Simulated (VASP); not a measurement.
# Ti2FeS4 (C2/m) in VASP: single point with PBEsol

Aim: the single point of Ti2FeS4 with PBEsol.

Everything below comes from runs of VASP 6.6.1. Logs are shortened: lines on timing, memory, paths and dates and some standing lists are left out, and cuts for length are marked.

**1. The cell of the first run**

The structure is monoclinic, space group C2/m (No. 12). The conventional cell has a = 11.859 Å, b = 3.228 Å, c = 5.440 Å, α = 90.00°, β = 116.41°, γ = 90.00°. Ti (site symmetry m) has 6 S at 2.33 to 2.41 Å and 1 Fe at 2.71 Å and 2 Ti at 3.08 Å within 3.1 Å. Within 2.9 Å of Fe (site symmetry 2/m) lie 6 S at 2.19 Å and 2 Ti at 2.71 Å. S (site symmetry m) has 2 Fe at 2.19 Å and 3 Ti at 2.33 to 2.41 Å and 9 S at 2.96 to 3.23 Å within 3.3 Å. Within 3.3 Å of S (site symmetry m) lie 1 Fe at 2.19 Å and 3 Ti at 2.34 to 2.40 Å and 9 S at 2.79 to 3.23 Å.

**2. Single point, PBEsol (13.32 Å³/atom)**

The input, INCAR:

```
PREC = Accurate
ENCUT = 520
EDIFF = 1E-7
ISMEAR = 0
SIGMA = 0.1
LREAL = False
LASPH = True
NELM = 80
ALGO = Normal
ISIF = 2
LWAVE = False
LCHARG = True
GGA = PS
LELF = True
LVHAR = True
NBANDS = 37
```

The input, KPOINTS:

```
regular mesh
0
Gamma
  12 12 8
```

The input, POSCAR:

```
Ti2FeS4
1.0
    5.9293141208     -1.6139116185     -0.0412308614
    5.9293141208      1.6139116185     -0.0412308614
   -2.3855088499      0.0000000000      4.8887537195
Ti Fe S
2 1 4
Direct
    0.2554200283      0.2554200283      0.2642611549
    0.7445799717      0.7445799717      0.7357388451
    0.0000000000      0.0000000000      0.0000000000
    0.3868126290      0.3868126290      0.0487405597
    0.6131873710      0.6131873710      0.9512594403
    0.8947548556      0.8947548556      0.5514611393
    0.1052451444      0.1052451444      0.4485388607
```

Potentials or basis: VASP PAW PBE potentials, release 64 (Ti_sv, Fe, S).

Started as:

```console
$ cat potpaw_PBE.64/Ti_sv/POTCAR potpaw_PBE.64/Fe/POTCAR potpaw_PBE.64/S/POTCAR > POTCAR
$ mpirun -np 1 vasp_std > vasp.out
```

OUTCAR:

```text
PREC = Accurate
   ENCUT = 520
   EDIFF = 1E-7
   ISMEAR = 0
   LREAL = False
   LASPH = True
   NELM = 80
   ISIF = 2
   GGA = PS

 ion  position               nearest neighbor table
   1  0.255  0.255  0.264-   4 2.33   6 2.34   6 2.34   7 2.40   5 2.41   5 2.41   3 2.71
   2  0.745  0.745  0.736-   5 2.33   7 2.34   7 2.34   6 2.40   4 2.41   4 2.41   3 2.71
   3  0.000  0.000  0.000-   5 2.19   5 2.19   4 2.19   4 2.19   6 2.19   7 2.19   1 2.71   2 2.71

   4  0.387  0.387  0.049-   3 2.19   3 2.19   1 2.33   2 2.41   2 2.41
   5  0.613  0.613  0.951-   3 2.19   3 2.19   2 2.33   1 2.41   1 2.41
   6  0.895  0.895  0.551-   3 2.19   1 2.34   1 2.34   2 2.40   7 2.79
   7  0.105  0.105  0.449-   3 2.19   2 2.34   2 2.34   1 2.40   6 2.79

  LATTYP: Found a base centered monoclinic cell.
 ALAT       =    11.8589149465
 B/A-ratio  =     0.2721853771
 C/A-ratio  =     0.4587031025
 COS(beta)  =    -0.4447738044

  Lattice vectors:

 A1 = (   5.9293141208,  -1.6139116185,  -0.0412308614)
 A2 = (   5.9293141208,   1.6139116185,  -0.0412308614)
 A3 = (  -2.3855088499,   0.0000000000,   4.8887537195)

Analysis of symmetry for initial positions (statically):
=====================================================================
 Subroutine PRICEL returns:
 Original cell was already a primitive cell.

 Routine SETGRP: Setting up the symmetry group for a
 base centered monoclinic supercell.

 Subroutine GETGRP returns: Found  4 space group operations
 (whereof  4 operations were pure point group operations)
 out of a pool of  4 trial point group operations.

The static configuration has the point symmetry C_2h.

Analysis of symmetry for dynamics (positions and initial velocities):
=====================================================================
 Subroutine PRICEL returns:
 Original cell was already a primitive cell.

 Routine SETGRP: Setting up the symmetry group for a
 base centered monoclinic supercell.

 Subroutine GETGRP returns: Found  4 space group operations
 (whereof  4 operations were pure point group operations)
 out of a pool of  4 trial point group operations.

The dynamic configuration has the point symmetry C_2h.

 Subroutine INISYM returns: Found  4 space group operations
 (whereof  4 operations are pure point group operations),
 and found     1 'primitive' translations

----------------------------------------------------------------------------------------

[... 102 lines left out ...]
   EDIFF  = 0.1E-06   stopping-criterion for ELM
   LREAL  =      F    real-space projection
   EDIFFG = 0.1E-05   stopping-criterion for IOM
   NSW    =      0    number of steps for IOM
   IBRION =     -1    ionic relax: 0-MD 1-quasi-New 2-CG
   NFREE  =      0    steps in history (QN), initial steepest desc. (CG)
   ISIF   =      2    stress and relaxation
   ISYM   =      2    0-nonsym 1-usesym 2-fastsym
   POTIM  = 0.5000    time-step for ionic-motion
   TEBEG  =    0.0;   TEEND  =   0.0 temperature during run
   PSTRESS=    0.0 pullay stress
   NELECT =      56.0000    total number of electrons
   NUPDOWN=      -1.0000    fix difference up-down
   EMIN   =  10.00;   EMAX   =-10.00  energy-range for DOS
   EFERMI =   0.00;   METHOD = LEGACY
   ISMEAR =     0;   SIGMA  =   0.10  broadening in eV -4-tet -1-fermi 0-gaus
   EFERMI_NEDOS =   21; number of points for ismear=-14 and -15
   IALGO  =     38    algorithm
   IMIX   =      4    mixing-type and parameters
     AMIX     =   0.40;   BMIX     =  1.00
     AMIX_MAG =   1.60;   BMIX_MAG =  1.00
  volume/ion in A,a.u.               =      13.32        89.89
  Fermi-wavevector in a.u.,A,eV,Ry     =   1.381207  2.610103 25.956279  1.907733
  Thomas-Fermi vector in A             =   2.506013
   LORBIT       =      0    0 simple, 1 ext, 2 COOP (PROOUT), +10 PAW based schemes
   GGA     = PS    functional components
   LHFCALC =     F    Hartree Fock is set to
   AEXX    =    0.0000 exact exchange contribution
   IVDW    =     0    specifies the selected vdW correction
   LEPSILON=     F    determine dielectric tensor
   LRPA    =     F    only Hartree local field effects (RPA)
 non-spin polarized calculation
 Gauss-broadening in eV      SIGMA  =   0.10
  energy-cutoff  :      520.00
  volume of cell :       93.25
 maximum number of plane-waves:      2532
 NGX is ok and might be reduce to    48
   NGX = 23   NGY = 23   NGZ = 21

 number of electron      56.0000000 magnetization

 Free energy of the ion-electron system (eV)
  ---------------------------------------------------
  ext. energy  EPLUGINS =         0.00000000
  ---------------------------------------------------
  free energy    TOTEN  =       -51.54263581 eV

  energy without entropy =      -51.52812763  energy(sigma->0) =      -51.53538172

 E-fermi :   9.7820     XC(G=0): -12.2012

 val. band max:        9.7814816198   @ k =  -0.1667   0.1667   0.3750
 cond. band min:       9.7839869986   @ k =  -0.3333   0.5000   0.1250
 fundamental gap:      0.0025053788
 Fermi energy:         9.7820225028

 k-point     1 :       0.0000    0.0000    0.0000
  band No.  band energies     occupation
      1     -47.0706      2.00000
      2     -47.0340      2.00000
      3     -23.6810      2.00000
      4     -23.5179      2.00000
      5     -23.4527      2.00000
      6     -23.4504      2.00000
[... 949 lines left out ...]
     36      12.6440      0.00000
     37      13.2148      0.00000

 [... further k-points ...]
[... 5 lines left out ...]
  --------------------------------------------------------------------------------------
  -------------------------------------------------------------------------------------
  Total        8.3819697      8.3198426      8.3506840      0.0000000      0.0000000     -0.0195114
  in kB      144.0192122    142.9517429    143.4816611      0.0000000      0.0000000     -0.3352452
  external PRESSURE =     143.4842054 kB  Pullay stress =       0.0000000 kB

 VOLUME and BASIS-vectors are now :
 -----------------------------------------------------------------------------
  energy-cutoff  :      520.00
  volume of cell :       93.25
      direct lattice vectors                 reciprocal lattice vectors
     5.929314121 -1.613911618 -0.041230861     0.084613892 -0.309806308  0.041288066
     5.929314121  1.613911618 -0.041230861     0.084613892  0.309806308  0.041288066
    -2.385508850  0.000000000  4.888753720     0.001427236  0.000000000  0.205247542

 POSITION                                       TOTAL-FORCE (eV/Angst)
 -----------------------------------------------------------------------------------
      2.39853      0.00000      1.27085        -0.010669      0.000000      0.002096
      7.07459      0.00000      3.53545         0.010669      0.000000     -0.002096
      0.00000      0.00000      0.00000        -0.000000      0.000000     -0.000000
      4.47080      0.00000      0.20638        -0.039357      0.000000      0.013316
      5.00232      0.00000      4.59991         0.039357      0.000000     -0.013316
      9.29505      0.00000      2.62217        -0.000174      0.000000     -0.034541
      0.17807      0.00000      2.18412         0.000174      0.000000      0.034541
 -----------------------------------------------------------------------------------
    total drift:                               -0.000000     -0.000000      0.000000

  FREE ENERGIE OF THE ION-ELECTRON SYSTEM (eV)
  ---------------------------------------------------
  free  energy   TOTEN  =       -51.5426358050 eV

  energy  without entropy=      -51.5281276306  energy(sigma->0) =      -51.53538172
```

OSZICAR:

```text
N       E                     dE             d eps       ncg     rms          rms(c)
DAV:   1     0.665129170718E+03    0.66513E+03   -0.26576E+04 24112   0.171E+03
DAV:   2     0.420091684659E+02   -0.62312E+03   -0.60410E+03 23740   0.492E+02
[... 10 lines left out ...]
DAV:  13    -0.515426070959E+02    0.17408E-03   -0.19383E-03 35743   0.377E-01    0.108E-01
DAV:  14    -0.515426519597E+02   -0.44864E-04   -0.15299E-04 31928   0.886E-02    0.491E-02
DAV:  15    -0.515426395844E+02    0.12375E-04   -0.36323E-05 37985   0.403E-02    0.269E-02
DAV:  16    -0.515426361670E+02    0.34174E-05   -0.26793E-05 33639   0.393E-02    0.885E-03
DAV:  17    -0.515426356703E+02    0.49666E-06   -0.24135E-06 35285   0.125E-02    0.284E-03
DAV:  18    -0.515426358090E+02   -0.13864E-06   -0.53898E-07 25989   0.462E-03    0.162E-03
DAV:  19    -0.515426358050E+02    0.39327E-08   -0.85898E-08 16545   0.278E-03
   1 F= -.51542636E+02 E0= -.51535382E+02  d E =-.145082E-01
```

It took 57 min on 1 thread of Intel Xeon 8259CL, shared host; peak memory 1 GiB.

Results:

| Item | Value |
| --- | --- |
| Free energy | -51.5426 eV |
| Pressure | 14.3 GPa |
| Largest force | 0.042 eV/Å |
| Band gap on the k mesh | zero (bands 28 and 29 overlap by 0.45 eV) |

Forces in eV/Å, atoms in the order of the input:
```
Ti  -0.011  0.000  0.002
Ti   0.011  0.000 -0.002
Fe   0.000  0.000  0.000
S   -0.039  0.000  0.013
S    0.039  0.000 -0.013
S    0.000  0.000 -0.035
S    0.000  0.000  0.035
```

Stress tensor (GPa, compression positive):
```
14.40  0.00 -0.03
 0.00 14.30  0.00
-0.03  0.00 14.35
```

Caveat: the cell stands under pressure; the PAW data sets were made with another functional, which shifts forces and pressure a little; the run has no spin polarisation.
